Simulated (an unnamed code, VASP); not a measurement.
# Cross-check of B6P (R-3m) between VASP and the unnamed code, part 2 of 2

One calculation is typed for both programs; each brings its own data sets. How far apart do they land? The cell is taken from a series of runs on this material, whose earlier steps may have relaxed, scaled, displaced or heated it; both programs get it as it stands.

VASP 6.6.1 and the unnamed code.

So far: Set-up; VASP: relaxation of cell and atoms, PBEsol.

## 3. The unnamed code: relaxation of cell and atoms, PBEsol

Level of this step: the unnamed code beside VASP: Kohn-Sham DFT, plane waves, PBEsol (unnamed code).

The unnamed code runs on its default PAW (the set named soft_2) files.

The same cell, functional, mesh and smearing now go to the unnamed code.

input.yaml reads:

```yaml
crystal:
  lattice:
    - [2.9896833, 1.7260945, 3.9425516]
    - [-2.9896833, 1.7260945, 3.9425516]
    - [0.0, -3.452189, 3.9425516]
  atoms:
    - { symbol: B, position: [0.1840465, 0.7173267, 0.1840465] }
    - { symbol: B, position: [0.1840465, 0.1840465, 0.7173267] }
    - { symbol: B, position: [0.7173267, 0.1840465, 0.1840465] }
    - { symbol: B, position: [0.2826733, 0.8159535, 0.8159535] }
    - { symbol: B, position: [0.8159535, 0.2826733, 0.8159535] }
    - { symbol: B, position: [0.8159535, 0.8159535, 0.2826733] }
    - { symbol: B, position: [0.01281765, 0.32655965, 0.01281765] }
    - { symbol: B, position: [0.01281765, 0.01281765, 0.32655965] }
    - { symbol: B, position: [0.32655965, 0.01281765, 0.01281765] }
    - { symbol: B, position: [0.67344035, 0.98718235, 0.98718235] }
    - { symbol: B, position: [0.98718235, 0.67344035, 0.98718235] }
    - { symbol: B, position: [0.98718235, 0.98718235, 0.67344035] }
    - { symbol: P, position: [0.40525432, 0.40525432, 0.40525432] }
    - { symbol: P, position: [0.59474568, 0.59474568, 0.59474568] }
basis:
  ecutwfc: 420
  xc_grid: 2
hamiltonian:
  xc: pbesol
kpoints:
  mp_grid: { grid: [6, 6, 6] }
scf:
  occupations: { method: fermi_dirac, width: 0.01 }
  max_iter: 150
output:
  forces: true
  stress: true
relax:
  f_tol: 0.01
  max_steps: 60
  cell: {}
checkpoint:
  write: "../pbesol.run"
  compress: false
  write_wavefunctions: false
  write_every: 100000
```

Run with:

```
> dft run input.yaml --threads 1 --pin off --max-ram 2355MiB --backend cpu --events-out ev --progress --plain --runs-dir out
```

Numbers of over 12 decimals in the logs are rounded to 6 here.

The program printed:

```text
Engine: dft, aarch64-unknown-linux-gnu
Pseudopotentials: kind: paw
Pseudopotential: B, paw, valence charge 3, recommended cutoff 420 eV (normal), B.paw
Pseudopotential: P, paw, valence charge 5, recommended cutoff 420 eV (normal), P.paw
Functional definition: PBEsol
  exchange = pbesol_x
  correlation = pbesol_c
Crystal: 14 atoms, lattice volume = 122.073 Å³
Basis set: ecut = 420 eV, 2377 PW (Γ), exchange–correlation on 72×72×72 points (8 copies of the dense FFT grid, shifted against one another)
Bands: 37, of which v1, the nominal top of the filled ones, is band 23 counted from 1 (22 counted from 0)
Symmetry: 12 space group operations
Space group: R-3m (ITA 166), of the structure as read, at distance tolerance 5.0e-5 Å
k-points: 32 of 216
Non-local potential: B, projectors of the file, l = 0: 2, l = 1: 2, l = 2: 1
Non-local potential: P, projectors of the file, l = 0: 2, l = 1: 2, l = 2: 2
PAW form: soft (Blöchl's): semilocal exchange-correlation on the pseudo side does not see the compensation charge
PAW frozen core: B, regenerated for the run's functional, and the local potential with it (the file was generated under x = pbe(κ = 0.804, μ = 0.219515), c = pbe(β = 0.066725))
PAW frozen core: P, regenerated for the run's functional, and the local potential with it (the file was generated under x = pbe(κ = 0.804, μ = 0.219515), c = pbe(β = 0.066725))
PAW one-centre angular grid: B, 110 points (default); XC on 64 Gauss nodes
PAW one-centre angular grid: P, 110 points (default); XC on 64 Gauss nodes
Initial density: superposition of atomic densities (neutral atoms: chi_scale 0, normalization atom), corrected by the library's trained network
Initial wavefunctions: pseudopotential atomic-orbital guess
Functional: x = pbesol(κ = 0.804, μ = 0.123457), c = pbesol(β = 0.046)
SCF iter   1: F=—  HF=-3316.190404 eV  |F-HF|=—  |Δ(HF+E_count)|=         —  Δρ=6.00e-3  dr2=9.29e-2  ethr=1.77e-3  ⟨swp⟩=6.3  Hψ=6101  notcnv=0  defer=54
preconditioner: auto → Resta (q_TF=auto, 2.319 Å⁻¹)  ε∞=4.7  [insulator: Δε(μ)=2.564 eV  Ē_g=11.930 eV  σ=0.010 eV  W_gap=1.00  n_scr=20 (ndim 8)  ℏωp=22.8 eV  f_vac=0.000  D(μ)=0.00/eV (n_scr^D=0)  ε∞_Penn≈4.7]
SCF iter   2: F=—  HF=-3316.166797 eV  |F-HF|=—  |Δ(HF+E_count)|=   2.36e-2  Δρ=3.04e-3  dr2=1.95e-2  ethr=2.02e-4  ⟨swp⟩=2.0  Hψ=1647  notcnv=0  defer=221
SCF iter   3: F=—  HF=-3316.160846 eV  |F-HF|=—  |Δ(HF+E_count)|=   5.95e-3  Δρ=6.14e-4  dr2=4.64e-4  ethr=4.24e-5  ⟨swp⟩=3.2  Hψ=1841  notcnv=0  defer=223
SCF iter   4: F=—  HF=-3316.160794 eV  |F-HF|=—  |Δ(HF+E_count)|=   5.20e-5  Δρ=1.32e-4  dr2=2.76e-5  ethr=1.01e-6  ⟨swp⟩=2.0  Hψ=1521  notcnv=0  defer=223
SCF iter   5: F=—  HF=-3316.160779 eV  |F-HF|=—  |Δ(HF+E_count)|=   1.51e-5  Δρ=4.08e-5  dr2=1.48e-6  ethr=6.01e-8  ⟨swp⟩=2.1  Hψ=1672  notcnv=0  defer=223
SCF iter   6: F=-3316.160780 eV  HF=-3316.160779 eV  |F-HF|=2.69e-8  |Δ(HF+E_count)|=   9.64e-7  Δρ=6.86e-6  dr2=5.57e-8  ethr=2.17e-10  ⟨swp⟩=4.9  Hψ=3803  notcnv=0
SCF 1 converged in 6 iterations: F = -3316.160780 eV  dr2 = 5.57e-8
  greatest PAW one-centre occupation: 0.776 electrons in one spin orbital (limit 2), on the P atom at site 13 (counted from 0), in its partial waves of l = 0
relax step   1: F+E_penalty+E_count = -3316.16077952 eV  Δ(F+E_penalty+E_count) = +0.000e0 eV  max|allowed force component| = 5.625e-2 eV/Å  Δτ_max = 0.0000 Å  P = -1.359 GPa  Ω = 122.073 Å³  (6 SCF iters, dr2 threshold 1.00e-7 eV, accepted)
[...]
relax step   2: F+E_penalty+E_count = -3316.16467473 eV  Δ(F+E_penalty+E_count) = -3.895e-3 eV  max|allowed force component| = 3.907e-2 eV/Å  Δτ_max = 0.0023 Å  P = -0.623 GPa  Ω = 121.616 Å³  energy of the carried Pulay correction = +7.519e-4 eV  (4 SCF iters, dr2 threshold 1.40e-6 eV, accepted)
[...]
relax step   3: F+E_penalty+E_count = -3316.16618473 eV  Δ(F+E_penalty+E_count) = -1.510e-3 eV  max|allowed force component| = 7.347e-3 eV/Å  Δτ_max = 0.0011 Å  P = +0.043 GPa  Ω = 121.260 Å³  energy of the carried Pulay correction = +1.341e-3 eV  (4 SCF iters, dr2 threshold 1.25e-6 eV, accepted)
[...]
relax step   4: F+E_penalty+E_count = -3316.16617756 eV  Δ(F+E_penalty+E_count) = +7.164e-6 eV  max|allowed force component| = 1.458e-3 eV/Å  Δτ_max = 0.0002 Å  P = +0.006 GPa  Ω = 121.275 Å³  energy of the carried Pulay correction = +1.316e-3 eV  (3 SCF iters, dr2 threshold 1.90e-8 eV, accepted)
[...]
relax step   5: F+E_penalty+E_count = -3316.16483996 eV  Δ(F+E_penalty+E_count) = +1.338e-3 eV  max|allowed force component| = 1.417e-3 eV/Å  Δτ_max = 0.0000 Å  P = -0.006 GPa  Ω = 121.275 Å³  stress off target by 1.39e-2 GPa  SCF on the basis re-selected at this cell (its energy is not comparable with the rows above)  (4 SCF iters)
basis re-selected at this cell: Δ(F+E_penalty+E_count) = +1.338e-3 eV, ΔP = -0.012 GPa vs the last step (what re-selecting the basis moved, of the pressure what is left beyond the Pulay correction that the steps carried, after the strain that the cell walked since its last selection, with what the two solves' SCF thresholds leave and, on support functions, any second-order correction that the steps lacked; it is no m [...]
SCF converged after 4 iterations
Free energy (F): -3316.164840 eV
Harris-Foulkes:  -3316.164840 eV  (|F-HF|=5.46e-12)
Internal energy: -3316.164840 eV  (E = F + TS)
E sigma→0 (E₀):  -3316.164840 eV
Fermi energy:    8.967726 eV
--- Per-component energies (eV) ---
  E_band       = 101.975261
  E_kinetic    = 745.062627
  E_local      = -537.170452  (includes V_loc(G=0)·N_el)
  E_nonlocal   = 204.449869
  E_hartree    = 162.411718
  E_xc         = -512.431277
  E_vxc        = -587.018539  (∫ρ·V_xc dr)
  E_paw        = -2014.474390  (= ΣΔE_a)
  E_vpaw       = -48.171653  (= ΣTr[D̂ρ^β])
  E_aug_tail   = -0.000032  (compensation charges beyond the density's cutoff)
  E_ewald      = -1364.281626
  E_core_change = 0.268723  (= ΣΔE_core)
  E_smearing   = -0.000000  (= −TS)
  E_closure    = -0.000000  (closes the sum)
  Σ components = -3316.164840   (vs F -3316.164840, Δ=0.00e0)
--- Forces (eV/Å), atoms counted from 1 ---
  atom   1  B      0.00013581    -0.00007841    -0.00089550
  atom   2  B      0.00000000     0.00015682    -0.00089550
  atom   3  B     -0.00013581    -0.00007841    -0.00089550
  atom   4  B      0.00013581     0.00007841     0.00089550
  atom   5  B     -0.00013581     0.00007841     0.00089550
  atom   6  B     -0.00000000    -0.00015682     0.00089550
  atom   7  B      0.00048645    -0.00028085     0.00105385
  atom   8  B     -0.00000000     0.00056171     0.00105385
  atom   9  B     -0.00048645    -0.00028085     0.00105385
  atom  10  B      0.00048645     0.00028085    -0.00105385
  atom  11  B     -0.00048645     0.00028085    -0.00105385
  atom  12  B      0.00000000    -0.00056171    -0.00105385
  atom  13  P      0.00000000    -0.00000000     0.00141733
  atom  14  P     -0.00000000     0.00000000    -0.00141733
  max |Σ_I F_I| component: 2.31e-17 eV/Å
--- Stress (GPa, compression-positive) ---
       -0.013925      -0.000000       0.000000
       -0.000000      -0.013925      -0.000000
        0.000000      -0.000000       0.009910
  P = ⅓ Tr σ = -0.0060 GPa (-0.060 kbar)
--- Relaxed structure (4 steps of the walk, 4 accepted, 1 SCFs on fresh bases) ---
  F+E_penalty+E_count = -3316.16483996 eV   max|allowed force component| = 1.417e-3 eV/Å   (the final SCF, on the basis selected at the relaxed cell)
  cell:  # Å, volume = 121.2750 Å³
    - [2.984836, 1.723296, 3.929522]
    - [-2.984836, 1.723296, 3.929522]
    - [0, -3.446592, 3.929522]
  atoms:
    - { symbol: B, position: [0.183828, 0.717539, 0.183828] }
    - { symbol: B, position: [0.183828, 0.183828, 0.717539] }
    - { symbol: B, position: [0.717539, 0.183828, 0.183828] }
    - { symbol: B, position: [0.282461, 0.816172, 0.816172] }
    - { symbol: B, position: [0.816172, 0.282461, 0.816172] }
    - { symbol: B, position: [0.816172, 0.816172, 0.282461] }
    - { symbol: B, position: [0.013239, 0.326232, 0.013239] }
    - { symbol: B, position: [0.013239, 0.013239, 0.326232] }
    - { symbol: B, position: [0.326232, 0.013239, 0.013239] }
    - { symbol: B, position: [0.673768, 0.986761, 0.986761] }
    - { symbol: B, position: [0.986761, 0.673768, 0.986761] }
    - { symbol: B, position: [0.986761, 0.986761, 0.673768] }
    - { symbol: P, position: [0.405048, 0.405048, 0.405048] }
    - { symbol: P, position: [0.594952, 0.594952, 0.594952] }
```

Elapsed: 24 s, on 1 thread of Arm Neoverse V2, shared host.

In the SCF lines HF is the Harris–Foulkes energy and dr2 the Hartree energy of the density residual, in eV; the loop may stop once dr2 is under the threshold and the program's other checks hold. Hψ counts applications of the Hamiltonian.

## 4. Differences

Known differences besides the potentials themselves: the cutoff is 420 eV in the unnamed code and 500 eV in VASP; the unnamed code makes its cores anew for this functional, VASP keeps those of its PBE data sets; the unnamed code adds a Pulay correction to the stress that steers its cell, VASP none. Total energies have different zeros and are not compared.

Compared:

```csv
quantity,unnamed code,VASP,difference
volume (Å³),121.28,121.40,-0.10 %
"edge a after relaxation, in the typed setting (Å)",5.227,5.229,-0.04 %
```

## 5. Outcome

| Quantity | Value |
| --- | --- |
| difference in volume (relaxation of cell and atoms, PBEsol) | -0.10 % |

**Reading.** The difference in volume is -0.10 % (relaxation of cell and atoms, PBEsol), within the 1.2 % picked in this series as the mark of a large difference, as far as the stopping tolerances let one tell. How closely two codes agree says nothing of how well the functional describes the real material.

[Lines on the potential files, build, host, timing and source positions are cut from VASP's logs without a mark.]

[Logs are printed without paths, hosts, clocks, repeated set-up lines and the standing remarks that a program may print on its own settings, such as how far it seeks lower states.]

[Hosts, paths, dates, database ids (printed as entryN), source tags and the programs' standing remarks are cut or masked in the printed files.]

[VASP runs that did not converge can be left out without a line of their own.]
